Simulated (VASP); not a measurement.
# ScNi4Au (F-43m) in VASP: single point with r2SCAN

Aim: the single point of ScNi4Au with r2SCAN.

Program: VASP 6.6.1. These are calculated values, not measurements. Logs are shortened: lines on timing, memory, paths and dates and some standing lists are left out, and cuts for length are marked.

### Step 1. The cell of the first run

The structure is cubic, space group F-43m (No. 216). Conventional cell: a = 6.768 Å, b = 6.768 Å, c = 6.768 Å, α = 90.00°, β = 90.00°, γ = 90.00°. Within 3.7 Å of Sc (site symmetry -43m) lie 12 Ni at 2.81 Å and 4 Au at 2.93 Å. Ni (site symmetry 3m) has 6 Ni at 2.39 to 2.40 Å and 3 Au at 2.81 Å and 3 Sc at 2.81 Å within 3.2 Å. Au (site symmetry -43m) has 12 Ni at 2.81 Å and 4 Sc at 2.93 Å within 3.7 Å.

### Step 2. Single point, r2SCAN, collinear spin, ferromagnetic start

Input file POSCAR:

```
ScNi4Au
1.0
    0.0000000000      3.3842429873      3.3842429873
    3.3842429873      0.0000000000      3.3842429873
    3.3842429873      3.3842429873      0.0000000000
Sc Ni Au
1 4 1
Direct
    0.7500000000      0.7500000000      0.7500000000
    0.1254022800      0.1254022800      0.1254022800
    0.1254022800      0.1254022800      0.6237931600
    0.1254022800      0.6237931600      0.1254022800
    0.6237931600      0.1254022800      0.1254022800
    0.5000000000      0.5000000000      0.5000000000
```

Input file INCAR.step1:

```
SYSTEM = ScNi4Au
  PREC = Accurate
  ENCUT = 520
  ISMEAR = 0
  SIGMA = 0.1
  LREAL = .FALSE.
  LASPH = .TRUE.
  NELM = 150
  ISPIN = 2
  MAGMOM = 0 2 2 2 2 0
  LMAXMIX = 4
  NBANDS = 44
  GGA = PE
  ALGO = Normal
  EDIFF = 1E-4
  LWAVE = .TRUE.
  LCHARG = .FALSE.
```

Input file INCAR.step2:

```
SYSTEM = ScNi4Au
  PREC = Accurate
  ENCUT = 520
  EDIFF = 1E-6
  ISMEAR = 0
  SIGMA = 0.1
  LREAL = .FALSE.
  LASPH = .TRUE.
  NELM = 150
  ALGO = Normal
  ISIF = 2
  LWAVE = .FALSE.
  LCHARG = .FALSE.
  ISPIN = 2
  MAGMOM = 0 2 2 2 2 0
  LORBIT = 11
  LMAXMIX = 4
  METAGGA = R2SCAN
  LMIXTAU = .TRUE.
  NBANDS = 44
  ISTART = 1
```

Input file KPOINTS:

```
Automatic mesh
0
G
  6 6 6
  0 0 0
```

Potentials or basis: VASP PAW PBE potentials, release 64 (Sc_sv, Ni, Au).

Command:

```console
$ cat potpaw_PBE.64/Sc_sv/POTCAR potpaw_PBE.64/Ni/POTCAR potpaw_PBE.64/Au/POTCAR > POTCAR
$ cp INCAR.step1 INCAR
$ mpirun -np 1 vasp_std > vasp.out
$ cp INCAR.step2 INCAR
$ mpirun -np 1 vasp_std > vasp.out
```

OUTCAR:

```text
SYSTEM = ScNi4Au
   PREC = Accurate
   ENCUT = 520
   EDIFF = 1E-6
   ISMEAR = 0
   LREAL = .FALSE.
   LASPH = .TRUE.
   NELM = 150
   ISIF = 2
   ISPIN = 2
   LORBIT = 11
   METAGGA = R2SCAN
   ISTART = 1

 ion  position               nearest neighbor table
   1  0.750  0.750  0.750-   4 2.81   5 2.81   3 2.81   5 2.81   3 2.81   4 2.81   2 2.81   2 2.81
                             2 2.81   3 2.81   4 2.81   5 2.81   6 2.93   6 2.93   6 2.93   6 2.93
   2  0.125  0.125  0.125-   3 2.39   4 2.39   5 2.39   3 2.40   4 2.40   5 2.40   6 2.81   6 2.81
                             6 2.81   1 2.81   1 2.81   1 2.81
   3  0.125  0.125  0.624-   2 2.39   4 2.39   5 2.39   2 2.40   4 2.40   5 2.40   6 2.81   6 2.81
                             6 2.81   1 2.81   1 2.81   1 2.81
   4  0.125  0.624  0.125-   2 2.39   3 2.39   5 2.39   3 2.40   2 2.40   5 2.40   6 2.81   6 2.81
                             6 2.81   1 2.81   1 2.81   1 2.81
   5  0.624  0.125  0.125-   2 2.39   3 2.39   4 2.39   2 2.40   3 2.40   4 2.40   6 2.81   6 2.81
                             6 2.81   1 2.81   1 2.81   1 2.81
   6  0.500  0.500  0.500-   3 2.81   4 2.81   5 2.81   2 2.81   2 2.81   2 2.81   5 2.81   3 2.81
                             3 2.81   4 2.81   4 2.81   5 2.81   1 2.93   1 2.93   1 2.93   1 2.93

  LATTYP: Found a face centered cubic cell.
 ALAT       =     6.7684859746

  Lattice vectors:

 A1 = (   0.0000000000,   3.3842429873,   3.3842429873)
 A2 = (   3.3842429873,   0.0000000000,   3.3842429873)
 A3 = (   3.3842429873,   3.3842429873,   0.0000000000)

Analysis of symmetry for initial positions (statically):
=====================================================================
 Subroutine PRICEL returns:
 Original cell was already a primitive cell.

 Routine SETGRP: Setting up the symmetry group for a
 face centered cubic supercell.

 Subroutine GETGRP returns: Found 24 space group operations
 (whereof 24 operations were pure point group operations)
 out of a pool of 48 trial point group operations.

The static configuration has the point symmetry T_d .

Analysis of symmetry for dynamics (positions and initial velocities):
=====================================================================
 Subroutine PRICEL returns:
 Original cell was already a primitive cell.

 Routine SETGRP: Setting up the symmetry group for a
 face centered cubic supercell.

 Subroutine GETGRP returns: Found 24 space group operations
 (whereof 24 operations were pure point group operations)
 out of a pool of 48 trial point group operations.

The dynamic configuration has the point symmetry T_d .

Analysis of structural, dynamic, and magnetic symmetry:
=====================================================================
 Subroutine PRICEL returns:
 Original cell was already a primitive cell.

 Routine SETGRP: Setting up the symmetry group for a
 face centered cubic supercell.

 Subroutine GETGRP returns: Found 24 space group operations
 (whereof 24 operations were pure point group operations)
 out of a pool of 48 trial point group operations.

The overall configuration has the point symmetry T_d .

 Subroutine INISYM returns: Found 24 space group operations
 (whereof 24 operations are pure point group operations),
 and found     1 'primitive' translations

----------------------------------------------------------------------------------------

                                     Primitive cell

  volume of cell :      77.5202

  direct lattice vectors                    reciprocal lattice vectors
     0.000000000  3.384242987  3.384242987    -0.147743528  0.147743528  0.147743528
     3.384242987  0.000000000  3.384242987     0.147743528 -0.147743528  0.147743528
     3.384242987  3.384242987  0.000000000     0.147743528  0.147743528 -0.147743528

  length of vectors
     4.786042331  4.786042331  4.786042331     0.255899298  0.255899298  0.255899298

  position of ions in fractional coordinates (direct lattice)
     0.750000000  0.750000000  0.750000000
     0.125402280  0.125402280  0.125402280
     0.125402280  0.125402280  0.623793160
     0.125402280  0.623793160  0.125402280
     0.623793160  0.125402280  0.125402280
     0.500000000  0.500000000  0.500000000

  ion indices of the primitive-cell ions
   primitive index   ion index
                 1           1
                 2           2
                 3           3
                 4           4
[... 48 lines left out ...]
   number of dos      NEDOS =    301   number of ions     NIONS =      6
   total plane-waves  NPLWV =  46656
   dimension x,y,z NGX =    36 NGY =   36 NGZ =   36
   dimension x,y,z NGXF=    72 NGYF=   72 NGZF=   72
   ions per type =               1   4   1
   NGX,Y,Z   is equivalent  to a cutoff of  12.50, 12.50, 12.50 a.u.
   NGXF,Y,Z  is equivalent  to a cutoff of  25.01, 25.01, 25.01 a.u.
 SYSTEM =  ScNi4Au
   PREC   = accura    normal or accurate (medium, high low for compatibility)
   ISTART =      1    job   : 0-new  1-cont  2-samecut
   ICHARG =      0    charge: 1-file 2-atom 10-const
   ISPIN  =      2    spin polarized calculation?
   LNONCOLLINEAR =      F non collinear calculations
   LSORBIT =      F    spin-orbit coupling
   LASPH  =      T    aspherical Exc in radial PAW
   ENCUT  =  520.0 eV  38.22 Ry    6.18 a.u.   8.90  8.90  8.90*2*pi/ulx,y,z
   NELM   =    150;   NELMIN=  2; NELMDL=  0     # of ELM steps
   EDIFF  = 0.1E-05   stopping-criterion for ELM
   LREAL  =      F    real-space projection
   EDIFFG = 0.1E-04   stopping-criterion for IOM
   NSW    =      0    number of steps for IOM
   IBRION =     -1    ionic relax: 0-MD 1-quasi-New 2-CG
   NFREE  =      0    steps in history (QN), initial steepest desc. (CG)
   ISIF   =      2    stress and relaxation
   ISYM   =      2    0-nonsym 1-usesym 2-fastsym
   POTIM  = 0.5000    time-step for ionic-motion
   TEBEG  =    0.0;   TEEND  =   0.0 temperature during run
   PSTRESS=    0.0 pullay stress
   NELECT =      62.0000    total number of electrons
   NUPDOWN=      -1.0000    fix difference up-down
   EMIN   =  10.00;   EMAX   =-10.00  energy-range for DOS
   EFERMI =   0.00;   METHOD = LEGACY
   ISMEAR =     0;   SIGMA  =   0.10  broadening in eV -4-tet -1-fermi 0-gaus
   EFERMI_NEDOS =   21; number of points for ismear=-14 and -15
   IALGO  =     38    algorithm
   IMIX   =      4    mixing-type and parameters
     AMIX     =   0.40;   BMIX     =  1.00
     AMIX_MAG =   1.60;   BMIX_MAG =  1.00
  volume/ion in A,a.u.               =      12.92        87.19
  Fermi-wavevector in a.u.,A,eV,Ry     =   1.519616  2.871658 31.419020  2.309233
  Thomas-Fermi vector in A             =   2.628578
   LORBIT       =     11    0 simple, 1 ext, 2 COOP (PROOUT), +10 PAW based schemes
   METAGGA = R2SCAN    functional components
   LHFCALC =     F    Hartree Fock is set to
   AEXX    =    0.0000 exact exchange contribution
   IVDW    =     0    specifies the selected vdW correction
   LEPSILON=     F    determine dielectric tensor
   LRPA    =     F    only Hartree local field effects (RPA)
 spin polarized calculation
 Gauss-broadening in eV      SIGMA  =   0.10
  energy-cutoff  :      520.00
  volume of cell :       77.52
 maximum number of plane-waves:      2100
   NGX = 17   NGY = 17   NGZ = 17

 number of electron      62.0000001 magnetization       0.8625738

 Free energy of the ion-electron system (eV)
  ---------------------------------------------------
  ext. energy  EPLUGINS =         0.00000000
  ---------------------------------------------------
  free energy    TOTEN  =      -112.07176708 eV

  energy without entropy =     -112.05528455  energy(sigma->0) =     -112.06352582

 E-fermi :   8.4830     XC(G=0): -13.7833

 val. band max:        8.4262296871   @ k =  -0.3333   0.5000   0.1667
 cond. band min:       8.5246296606   @ k =   0.5000   0.0000   0.0000
 fundamental gap:      0.0983999735
 Fermi energy:         8.4829749395

 spin component 1

 k-point     1 :       0.0000    0.0000    0.0000
  band No.  band energies     occupation
      1     -42.6335      1.00000
      2     -20.3223      1.00000
      3     -20.3223      1.00000
      4     -20.3222      1.00000
      5      -0.4599      1.00000
      6       3.2231      1.00000
[... 725 lines left out ...]
     42      18.1578      0.00000
     43      19.6349      0.00000
 Fermi energy:         8.4829749395

 spin component 2

 k-point     1 :       0.0000    0.0000    0.0000
  band No.  band energies     occupation
      1     -42.7161      1.00000
      2     -20.4079      1.00000
      3     -20.4079      1.00000
      4     -20.4079      1.00000
      5      -0.5449      1.00000
      6       3.2656      1.00000
[... 725 lines left out ...]
     42      18.1776      0.00000
     43      19.6633      0.00000
 [bands above 43 left out]

------------------------ aborting loop because EDIFF is reached ----------------------------------------

  FORCE on cell =-STRESS in cart. coord.  units (eV):
  Direction    XX          YY          ZZ          XY          YZ          ZX
  --------------------------------------------------------------------------------------
  -------------------------------------------------------------------------------------
  Total       -0.0654678     -0.0654678     -0.0654678      0.0000000      0.0000000      0.0000000
  in kB       -1.3530804     -1.3530804     -1.3530804      0.0000000      0.0000000      0.0000000
  external PRESSURE =      -1.3530804 kB  Pullay stress =       0.0000000 kB

 VOLUME and BASIS-vectors are now :
 -----------------------------------------------------------------------------
  energy-cutoff  :      520.00
  volume of cell :       77.52
      direct lattice vectors                 reciprocal lattice vectors
     0.000000000  3.384242987  3.384242987    -0.147743528  0.147743528  0.147743528
     3.384242987  0.000000000  3.384242987     0.147743528 -0.147743528  0.147743528
     3.384242987  3.384242987  0.000000000     0.147743528  0.147743528 -0.147743528

 POSITION                                       TOTAL-FORCE (eV/Angst)
 -----------------------------------------------------------------------------------
      5.07636      5.07636      5.07636         0.000000      0.000000     -0.000000
      0.84878      0.84878      0.84878        -0.018306     -0.018306     -0.018306
      2.53546      2.53546      0.84878         0.018306      0.018306     -0.018306
      2.53546      0.84878      2.53546         0.018306     -0.018306      0.018306
      0.84878      2.53546      2.53546        -0.018306      0.018306      0.018306
      3.38424      3.38424      3.38424         0.000000      0.000000     -0.000000
 -----------------------------------------------------------------------------------
    total drift:                               -0.000004     -0.000004     -0.000004

  FREE ENERGIE OF THE ION-ELECTRON SYSTEM (eV)
  ---------------------------------------------------
  free  energy   TOTEN  =      -112.0717670826 eV

  energy  without entropy=     -112.0552845513  energy(sigma->0) =     -112.06352582

 total charge

# of ion       s       p       d       tot
------------------------------------------
    1        2.207   6.177   1.034   9.418
    2        0.539   0.494   8.395   9.427
    3        0.539   0.494   8.395   9.427
    4        0.539   0.494   8.395   9.427
    5        0.539   0.494   8.395   9.427
    6        0.663   0.448   8.654   9.765
--------------------------------------------------
tot          5.025   8.600  43.267  56.892

 magnetization (x)

# of ion       s       p       d       tot
------------------------------------------
    1       -0.005  -0.008  -0.077  -0.090
    2       -0.003  -0.012   0.276   0.260
    3       -0.003  -0.012   0.276   0.260
    4       -0.003  -0.012   0.276   0.260
    5       -0.003  -0.012   0.276   0.260
    6        0.002  -0.015   0.005  -0.008
--------------------------------------------------
tot         -0.017  -0.071   1.031   0.943
```

Wall time 8 min (1 thread of Intel Xeon Platinum 8488C (Sapphire Rapids), shared host); peak memory 0.31 GiB.

What came out:

* Free energy: -112.0718 eV
* Pressure: -0.1 GPa
* Largest force: 0.032 eV/Å
* Net moment: 0.86 μB per cell
* Site moments: Sc -0.09; Ni +0.26; Au -0.01 μB
* Valence electrons inside the program's atomic spheres: Sc 9.42; Ni 9.43; Au 9.77

Forces on the atoms (eV/Å):
```
Sc   0.000  0.000  0.000
Ni  -0.018 -0.018 -0.018
Ni   0.018  0.018 -0.018
Ni   0.018 -0.018  0.018
Ni  -0.018  0.018  0.018
Au   0.000  0.000  0.000
```

Caveat: the PAW data sets were made with another functional, which shifts forces and pressure a little; spin-orbit coupling is left out, which moves the levels of the heavy elements.
